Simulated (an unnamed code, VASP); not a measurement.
## Cross-check of SiC (Moissanite 3C) between VASP and the unnamed code

One calculation is typed for both programs; each brings its own data sets. How far apart do they land? The cell is taken from a series of runs on this material, whose earlier steps may have relaxed, scaled, displaced or heated it; both programs get it as it stands.

Calculated with the unnamed code; plane waves, with VASP 6.6.1 beside it; LDA.

**1. The starting structure**

It takes space group I-4m2 (No. 119, tetragonal). Conventional cell: a = 3.184 Å, b = 3.184 Å, c = 4.200 Å, α = 90.00°, β = 90.00°, γ = 90.00°. C has 4 Si at 1.91 Å nearest. Si has 4 C at 1.91 Å nearest. Farther neighbours are not listed.

**2. VASP: zone-centre phonons, LDA**

Second derivatives magnify differences that forces hide, and they need a tight electronic threshold.

Lines of VASP's logs that name or quote its potential files are left out.

File INCAR:

```
SYSTEM = SiC
PREC = Accurate
ENCUT = 600
EDIFF = 1E-08
NELM = 120
ISMEAR = 0
SIGMA = 0.01
LREAL = .FALSE.
ALGO = Normal
GGA = PW92
NBANDS = 10
LORBIT = 11
LWAVE = .FALSE.
LCHARG = .FALSE.
ISIF = 2
IBRION = 8
LEPSILON = .TRUE.
LASPH = .TRUE.
GGA_COMPAT = .FALSE.
EFERMI = MIDGAP
KPAR = 2
```

File POSCAR:

```
SiC
1.0
    0.0000000000      2.2511154944      2.0998833777
    2.2511154944      0.0000000000      2.0998833777
    2.2511154944      2.2511154944      0.0000000000
C Si
1 1
Direct
    0.7500000000      0.7500000000      0.7500000000
    0.0000000000      0.0000000000      0.0000000000
```

File KPOINTS:

```
Automatic mesh
0
Gamma
12 12 12
0 0 0
```

Potentials, in the order of the species: C and Si (LDA family, release 64).

Started as:

```bash
> mpirun -np 2 vasp_std
```

Numbers of over 12 decimals in the logs are rounded to 6 here.

The program printed:

```text
[banner, memory and clock lines left out]
running    2 mpi-ranks, on    1 nodes
 distrk:  each k-point on    1 cores,    2 groups
 distr:  one band on    1 cores,    1 groups

 POSCAR found type information on POSCAR C Si
 POSCAR found :  2 types and       2 ions
|                                                                             |
|               ----> ADVICE to this user running VASP <----                  |
|                                                                             |
|     You enforced a specific xc type in the INCAR file but a different       |
|     [... a line on the potential file left out ...]
|     I HOPE YOU KNOW WHAT YOU ARE DOING!                                     |
|                                                                             |

 LDA part: xc-table for (Slater(with rela. corr.)+PW92), standard interpolation
 POSCAR, INCAR and KPOINTS ok, starting setup
 FFT: planning ... GRIDC
 FFT: planning ... GRID_SOFT
 FFT: planning ... GRID
 WAVECAR not read
 entering main loop
       N       E                     dE             d eps       ncg     rms          rms(c)
DAV:   1     0.467190023994E+01    0.46719E+01   -0.42617E+03  3332   0.758E+02
DAV:   2    -0.177962493213E+02   -0.22468E+02   -0.21474E+02  4194   0.119E+02
DAV:   3    -0.185212297455E+02   -0.72498E+00   -0.72361E+00  3904   0.193E+01
DAV:   4    -0.185245776263E+02   -0.33479E-02   -0.33476E-02  3700   0.163E+00
DAV:   5    -0.185245956978E+02   -0.18072E-04   -0.18071E-04  3862   0.110E-01    0.874E+00
DAV:   6    -0.166541257301E+02    0.18705E+01   -0.74578E+00  3448   0.129E+01    0.380E+00
DAV:   7    -0.165939970245E+02    0.60129E-01   -0.33192E-01  3792   0.367E+00    0.172E+00
DAV:   8    -0.165735727830E+02    0.20424E-01   -0.26042E-02  3512   0.104E+00    0.174E-01
DAV:   9    -0.165731882475E+02    0.38454E-03   -0.18761E-03  4116   0.247E-01    0.940E-02
DAV:  10    -0.165732051261E+02   -0.16879E-04   -0.12208E-04  3480   0.736E-02    0.310E-02
DAV:  11    -0.165732053198E+02   -0.19372E-06   -0.49061E-06  3848   0.139E-02    0.116E-02
DAV:  12    -0.165732050975E+02    0.22228E-06   -0.61869E-07  3436   0.427E-03    0.889E-04
DAV:  13    -0.165732050964E+02    0.10778E-08   -0.25698E-08  3586   0.998E-04
   1 F= -.16573205E+02 E0= -.16573205E+02  d E =0.000000E+00
 Linear response reoptimize wavefunctions to high precision
DAV:   1    -0.165732050971E+02   -0.67155E-09   -0.52785E-10  2454   0.162E-04
DAV:   2    -0.165732050971E+02   -0.14325E-10   -0.16895E-11  1710   0.357E-05
 Linear response G [H, r] |phi>, progress :
  Direction:   1
       N       E                     dE             d eps       ncg     rms
RMM:   1    -0.378990173355E+02   -0.37899E+02   -0.26229E+01  8480   0.430E+01
RMM:   2    -0.307612117135E+02    0.71378E+01   -0.23850E+00  5233   0.112E+01
RMM:   3    -0.307600181688E+02    0.11935E-02   -0.29222E-02  5374   0.115E+00
RMM:   4    -0.307596257074E+02    0.39246E-03   -0.53803E-04  5647   0.138E-01
RMM:   5    -0.307596111229E+02    0.14585E-04   -0.29122E-05  5580   0.187E-02
RMM:   6    -0.307596092154E+02    0.19075E-05   -0.22156E-06  5874   0.271E-03
RMM:   7    -0.307596090246E+02    0.19073E-06   -0.16734E-08  5486   0.479E-04
RMM:   8    -0.307596089437E+02    0.80904E-07    0.12626E-06  4824   0.147E-04
RMM:   9    -0.307596089219E+02    0.21887E-07   -0.56734E-07  4048   0.108E-04
RMM:  10    -0.307596089193E+02    0.25248E-08   -0.52413E-06  3591   0.106E-04
RMM:  11    -0.307596089185E+02    0.80848E-09   -0.19619E-05  2871   0.108E-04
RMM:  12    -0.307596089207E+02   -0.21450E-08   -0.12344E-06  2118   0.105E-04
 Linear response G [H, r] |phi>, progress :
  Direction:   2
       N       E                     dE             d eps       ncg     rms
RMM:   1    -0.322020824665E+02   -0.32202E+02    0.48171E+00  8419   0.413E+01
RMM:   2    -0.273231556773E+02    0.48789E+01   -0.19061E+00  5191   0.102E+01
RMM:   3    -0.273257604856E+02   -0.26048E-02   -0.23921E-02  5355   0.104E+00
RMM:   4    -0.273254384464E+02    0.32204E-03   -0.48779E-04  5621   0.124E-01
RMM:   5    -0.273254224816E+02    0.15965E-04   -0.31631E-05  5611   0.170E-02
RMM:   6    -0.273254203106E+02    0.21710E-05   -0.30919E-06  5833   0.250E-03
RMM:   7    -0.273254200290E+02    0.28156E-06   -0.15980E-07  5458   0.445E-04
RMM:   8    -0.273254199943E+02    0.34772E-07    0.71224E-07  4783   0.136E-04
RMM:   9    -0.273254200057E+02   -0.11467E-07    0.55569E-09  4014   0.986E-05
RMM:  10    -0.273254200064E+02   -0.64278E-09   -0.22191E-06  3653   0.968E-05
RMM:  11    -0.273254200166E+02   -0.10204E-07   -0.27752E-06  2904   0.973E-05
RMM:  12    -0.273254200184E+02   -0.17804E-08   -0.30671E-06  2187   0.975E-05
 Linear response G [H, r] |phi>, progress :
  Direction:   3
       N       E                     dE             d eps       ncg     rms
[...]
RMM:   5    -0.329767984398E+00   -0.22603E-08    0.12921E-10  5228   0.293E-04
 change of polarisation eV/A/(eV/A) component  2 :     0.247     0.660    -0.120
 dielectric tensor                  component  2 :     2.101     6.608    -1.018
 Linear response to external field (no local field effect), progress :
  Direction:   3
       N       E                     dE             d eps       ncg     rms          rms(c)
[...]
Linear response to external field, progress :
  Direction:   3
       N       E                     dE             d eps       ncg     rms          rms(c)
RMM:   1    -0.357741679676E+00   -0.35774E+00   -0.14385E+00 12869   0.257E+00
RMM:   2    -0.368554817481E+00   -0.10813E-01   -0.31795E-03  8980   0.398E-01    0.879E-01
RMM:   3    -0.358744262316E+00    0.98106E-02   -0.48385E-03  8957   0.412E-01    0.512E-01
RMM:   4    -0.368741069422E+00   -0.99968E-02   -0.59376E-03  9039   0.460E-01    0.759E-02
RMM:   5    -0.370931353136E+00   -0.21903E-02   -0.12943E-04  9099   0.832E-02    0.912E-03
RMM:   6    -0.371016586612E+00   -0.85233E-04   -0.12414E-06  9455   0.868E-03    0.451E-03
RMM:   7    -0.371067492164E+00   -0.50906E-04   -0.77302E-08  9330   0.220E-03    0.276E-04
RMM:   8    -0.371071378581E+00   -0.38864E-05   -0.39759E-09  9902   0.404E-04    0.119E-04
RMM:   9    -0.371070430621E+00    0.94796E-06   -0.64130E-10  8432   0.149E-04    0.206E-05
RMM:  10    -0.371070625612E+00   -0.19499E-06   -0.41491E-10  5540   0.332E-05    0.869E-06
 change of polarisation eV/A/(eV/A) component  3 :     0.214     0.071     0.700
 dielectric tensor                  component  3 :     1.817     0.601     6.949
 Linear response DOF=           4
 Linear response progress:
  Degree of freedom:   1/  4
       N       E                     dE             d eps       ncg     rms          rms(c)
RMM:   1    -0.125023650828E+00   -0.12502E+00    0.59374E-02 21242   0.209E+00
RMM:   2    -0.121840137104E+00    0.31835E-02   -0.25116E-03 14627   0.407E-01    0.197E-01
RMM:   3    -0.121919837073E+00   -0.79700E-04   -0.71903E-04 14473   0.165E-01    0.980E-02
RMM:   4    -0.122915118175E+00   -0.99528E-03   -0.56290E-04 14635   0.138E-01    0.184E-02
RMM:   5    -0.122883169778E+00    0.31948E-04   -0.73850E-06 15436   0.207E-02    0.185E-03
RMM:   6    -0.122891231922E+00   -0.80621E-05   -0.10668E-07 15918   0.245E-03    0.896E-04
RMM:   7    -0.122886388070E+00    0.48439E-05   -0.63537E-09 15737   0.504E-04    0.935E-05
RMM:   8    -0.122887214890E+00   -0.82682E-06   -0.54318E-10 15922   0.111E-04    0.270E-05
RMM:   9    -0.122887186135E+00    0.28755E-07   -0.23004E-10 16597   0.285E-05    0.333E-06
RMM:  10    -0.122887197607E+00   -0.11472E-07   -0.14656E-10 15954   0.820E-06    0.200E-06
RMM:  11    -0.122887198146E+00   -0.53877E-09   -0.27806E-09 12780   0.548E-06    0.158E-07
 first order change of Fermi-energy   0.45265E-04
 force on displaced ion       1 direction 1 : -17.492   0.000   0.000
 Born effective charge ion    1 direction 1 :  -2.749   0.000   0.000
 Linear response progress:
  Degree of freedom:   2/  4
       N       E                     dE             d eps       ncg     rms          rms(c)
RMM:   1    -0.125412439119E+00   -0.12541E+00    0.44032E-02 12149   0.205E+00
RMM:   2    -0.122110526368E+00    0.33019E-02   -0.23751E-03  8548   0.392E-01    0.188E-01
RMM:   3    -0.122260954372E+00   -0.15043E-03   -0.64202E-04  8459   0.157E-01    0.929E-02
RMM:   4    -0.123239536995E+00   -0.97858E-03   -0.47224E-04  8499   0.129E-01    0.180E-02
RMM:   5    -0.123227366528E+00    0.12170E-04   -0.71862E-06  8975   0.201E-02    0.154E-03
RMM:   6    -0.123231777150E+00   -0.44106E-05   -0.75268E-08  9282   0.218E-03    0.791E-04
RMM:   7    -0.123227790721E+00    0.39864E-05   -0.51369E-09  9223   0.476E-04    0.845E-05
RMM:   8    -0.123228439365E+00   -0.64864E-06   -0.38139E-10  9348   0.962E-05    0.242E-05
RMM:   9    -0.123228358134E+00    0.81231E-07   -0.14942E-10  9641   0.273E-05    0.262E-06
RMM:  10    -0.123228373899E+00   -0.15765E-07   -0.41572E-10  9144   0.757E-06    0.150E-06
RMM:  11    -0.123228373501E+00    0.39840E-09    0.74461E-09  7357   0.552E-06    0.157E-07
 first order change of Fermi-energy   0.80562E-03
 force on displaced ion       1 direction 3 :   0.000   0.000 -17.149
 Born effective charge ion    1 direction 3 :   0.000   0.000  -2.599
 Linear response progress:
  Degree of freedom:   3/  4
       N       E                     dE             d eps       ncg     rms          rms(c)
RMM:   1    -0.166476306330E-01   -0.16648E-01   -0.52894E-03 22981   0.891E-01
RMM:   2    -0.144782304322E-01    0.21694E-02   -0.67842E-04 14687   0.203E-01    0.127E-01
RMM:   3    -0.143830611163E-01    0.95169E-04   -0.45903E-05 15074   0.466E-02    0.726E-02
RMM:   4    -0.144411690714E-01   -0.58108E-04   -0.43009E-05 15213   0.449E-02    0.851E-03
RMM:   5    -0.144297666677E-01    0.11402E-04   -0.12657E-06 15427   0.767E-03    0.128E-03
RMM:   6    -0.144276819834E-01    0.20847E-05   -0.84594E-09 15764   0.755E-04    0.629E-04
RMM:   7    -0.144264059369E-01    0.12760E-05   -0.17357E-09 15814   0.238E-04    0.609E-05
RMM:   8    -0.144264778420E-01   -0.71905E-07   -0.19013E-09 16393   0.409E-05    0.183E-05
RMM:   9    -0.144265077325E-01   -0.29890E-07   -0.22935E-09 16376   0.154E-05    0.317E-06
RMM:  10    -0.144264997989E-01    0.79336E-08    0.16661E-10 15471   0.506E-06    0.109E-06
 first order change of Fermi-energy   0.19900E-04
 force on displaced ion       2 direction 1 : -17.493   0.000  -0.000
 Born effective charge ion    2 direction 1 :   2.748   0.000   0.000
 Linear response progress:
  Degree of freedom:   4/  4
       N       E                     dE             d eps       ncg     rms          rms(c)
RMM:   1    -0.154629935238E-01   -0.15463E-01   -0.69069E-03 13153   0.835E-01
RMM:   2    -0.137495863575E-01    0.17134E-02   -0.55873E-04  8584   0.183E-01    0.118E-01
RMM:   3    -0.136250547178E-01    0.12453E-03   -0.30097E-05  8762   0.396E-02    0.682E-02
RMM:   4    -0.136310825732E-01   -0.60279E-05   -0.30758E-05  8828   0.401E-02    0.702E-03
RMM:   5    -0.136189520295E-01    0.12131E-04   -0.11283E-06  8966   0.703E-03    0.121E-03
RMM:   6    -0.136163874638E-01    0.25646E-05   -0.10449E-08  9200   0.756E-04    0.540E-04
RMM:   7    -0.136150643533E-01    0.13231E-05   -0.94161E-10  9202   0.220E-04    0.557E-05
RMM:   8    -0.136151452466E-01   -0.80893E-07   -0.37775E-10  9545   0.361E-05    0.132E-05
RMM:   9    -0.136151690617E-01   -0.23815E-07   -0.69897E-10  9576   0.139E-05    0.385E-06
RMM:  10    -0.136151608192E-01    0.82425E-08    0.14918E-09  8837   0.491E-06    0.648E-07
 first order change of Fermi-energy   0.17561E-03
 force on displaced ion       2 direction 3 :   0.000   0.000 -17.148
 Born effective charge ion    2 direction 3 :   0.000   0.000   2.597
 Born effective charges drift removed
 Linear response finished
```

OUTCAR, selected parts (step 2):

```text
ion  position               nearest neighbor table
   1  0.750  0.750  0.750-   2 1.91   2 1.91   2 1.91   2 1.91
   2  0.000  0.000  0.000-   1 1.91   1 1.91   1 1.91   1 1.91

  LATTYP: Found a body centered tetragonal cell.
 ALAT       =     3.1835580626
 C/A-ratio  =     1.3192053271

 Subroutine GETGRP returns: Found  8 space group operations
 (whereof  8 operations were pure point group operations)

The static configuration has the point symmetry D_2d.

 Found    163 irreducible k-points:

   k-points           NKPTS =    163   k-points in BZ     NKDIM =    163   number of bands    NBANDS=     10

   dimension x,y,z NGX =    28 NGY =   28 NGZ =   28
   dimension x,y,z NGXF=    56 NGYF=   56 NGZF=   56

   ENCUT  =  600.0 eV  44.10 Ry    6.64 a.u.   6.15  6.15  6.36*2*pi/ulx,y,z

   NELECT =       8.0000    total number of electrons

 k-points in reciprocal lattice and weights: Automatic mesh
   0.00000000  0.00000000  0.00000000       0.001
   0.08333333  0.00000000  0.00000000       0.005
   0.16666667  0.00000000  0.00000000       0.005
   0.25000000  0.00000000  0.00000000       0.005
   0.33333333  0.00000000  0.00000000       0.005
   0.41666667  0.00000000  0.00000000       0.005
   0.50000000  0.00000000  0.00000000       0.002
   0.08333333  0.08333333  0.00000000       0.001
   0.16666667  0.08333333  0.00000000       0.005
[...]
-0.33333333  0.16666667  0.50000000       0.002
  -0.25000000  0.25000000  0.50000000       0.001

 average (electrostatic) potential at core
       1 -49.4368       2 -82.3465

  Total       -2.0769649     -2.0769649      0.0001109      0.0000000     -0.0000000      0.0000000
  in kB     -156.3576040   -156.3576040      0.0083506      0.0000000     -0.0000000      0.0000000
  external PRESSURE =    -104.2356192 kB  Pullay stress =       0.0000000 kB

  energy-cutoff  :      600.00
  volume of cell :       21.28
      direct lattice vectors                 reciprocal lattice vectors
     0.000000000  2.251115494  2.099883378    -0.222112105  0.222112105  0.238108461
     2.251115494  0.000000000  2.099883378     0.222112105 -0.222112105  0.238108461
     2.251115494  2.251115494  0.000000000     0.222112105  0.222112105 -0.238108461

 POSITION                                       TOTAL-FORCE (eV/Angst)
 -----------------------------------------------------------------------------------
      3.37667      3.37667      3.14983        -0.000000     -0.000000      0.000000
      0.00000      0.00000      0.00000         0.000000      0.000000     -0.000000
 -----------------------------------------------------------------------------------
    total drift:                                0.000000      0.000000     -0.000000

 MACROSCOPIC STATIC DIELECTRIC TENSOR (including local field effects in DFT)
 ------------------------------------------------------
           7.225100     0.000000     0.000000
          -0.000000     7.225100     0.000000
           0.000000    -0.000000     6.949431
 ------------------------------------------------------

 PIEZOELECTRIC TENSOR (including local field effects)  for field in x, y, z        (C/m^2)
          XX          YY          ZZ          XY          YZ          ZX
  --------------------------------------------------------------------------------
  x     0.00000     0.00000    -0.00000     0.00000     0.93991     0.00000
  y    -0.00000    -0.00000    -0.00000     0.00000     0.00000     0.93991
  z     0.00000     0.00000     0.00000     1.00103     0.00000     0.00000

 BORN EFFECTIVE CHARGES (including local field effects) (in |e|, cummulative output)
 ---------------------------------------------------------------------------------
 ion    1
    1    -2.74874     0.00000     0.00000
    2     0.00000    -2.74874     0.00000
    3    -0.00000    -0.00000    -2.59806
 ion    2
    1     2.74874     0.00000     0.00000
    2     0.00000     2.74874     0.00000
    3     0.00000     0.00000     2.59806

 Eigenvectors and eigenvalues of the dynamical matrix
 ----------------------------------------------------

   1 f  =   22.542524 THz   141.638855 2PiTHz  751.937658 cm-1    93.228346 meV
             X         Y         Z           dx          dy          dz
      3.376673  3.376673  3.149825     0.000000   -0.836919   -0.000000
      0.000000  0.000000  0.000000     0.000000    0.547327    0.000000

   2 f  =   22.542524 THz   141.638855 2PiTHz  751.937658 cm-1    93.228346 meV
             X         Y         Z           dx          dy          dz
      3.376673  3.376673  3.149825     0.836919    0.000000    0.000000
      0.000000  0.000000  0.000000    -0.547327    0.000000    0.000000

   3 f  =   22.319616 THz   140.238281 2PiTHz  744.502241 cm-1    92.306472 meV
             X         Y         Z           dx          dy          dz
      3.376673  3.376673  3.149825     0.000000   -0.000000    0.836932
      0.000000  0.000000  0.000000     0.000000   -0.000000   -0.547307

   4 f/i=    0.000260 THz     0.001631 2PiTHz    0.008658 cm-1     0.001073 meV
             X         Y         Z           dx          dy          dz
      3.376673  3.376673  3.149825    -0.000000   -0.000001    0.547307
      0.000000  0.000000  0.000000    -0.000000   -0.000001    0.836932

   5 f/i=    0.000275 THz     0.001726 2PiTHz    0.009163 cm-1     0.001136 meV
             X         Y         Z           dx          dy          dz
      3.376673  3.376673  3.149825    -0.117295   -0.534611   -0.000001
      0.000000  0.000000  0.000000    -0.179356   -0.817474   -0.000001

   6 f/i=    0.000275 THz     0.001726 2PiTHz    0.009163 cm-1     0.001136 meV
             X         Y         Z           dx          dy          dz
      3.376673  3.376673  3.149825     0.534611   -0.117295   -0.000000
      0.000000  0.000000  0.000000     0.817474   -0.179356   -0.000000

 MACROSCOPIC STATIC DIELECTRIC TENSOR IONIC CONTRIBUTION
 ------------------------------------------------------
           3.672408    -0.000000     0.000000
          -0.000000     3.672408     0.000000
           0.000000     0.000000     3.346750
 ------------------------------------------------------

 ELASTIC MODULI CONTR FROM IONIC RELAXATION (kBar)
 Direction    XX          YY          ZZ          XY          YZ          ZX
 --------------------------------------------------------------------------------
 XX           0.0000      0.0000      0.0000      0.0000      0.0000      0.0000
 YY           0.0000      0.0000      0.0000      0.0000      0.0000      0.0000
 ZZ           0.0000      0.0000      0.0000      0.0000      0.0000      0.0000
 XY           0.0000      0.0000      0.0000   -149.4166      0.0000      0.0000
 YZ           0.0000      0.0000      0.0000      0.0000   -134.0739      0.0000
 ZX           0.0000      0.0000      0.0000      0.0000      0.0000   -131.3384
 --------------------------------------------------------------------------------

 PIEZOELECTRIC TENSOR IONIC CONTR  for field in x, y, z        (C/m^2)
          XX          YY          ZZ          XY          YZ          ZX
  --------------------------------------------------------------------------------
  x     0.00000     0.00000     0.00000     0.00000    -0.66027     0.00000
  y     0.00000     0.00000     0.00000     0.00000     0.00000    -0.65350
  z     0.00000     0.00000     0.00000    -0.66540    -0.00000    -0.00000
```

(Part 1 of 2 ends here.)

[Lines on the potential files, build, host, timing and source positions are cut from VASP's logs without a mark.]

[Logs are printed without paths, hosts, clocks, repeated set-up lines and the standing remarks that a program may print on its own settings, such as how far it seeks lower states.]

[Hosts, paths, dates, database ids (printed as entryN), source tags and the programs' standing remarks are cut or masked in the printed files.]

[VASP runs that did not converge can be left out without a line of their own.]
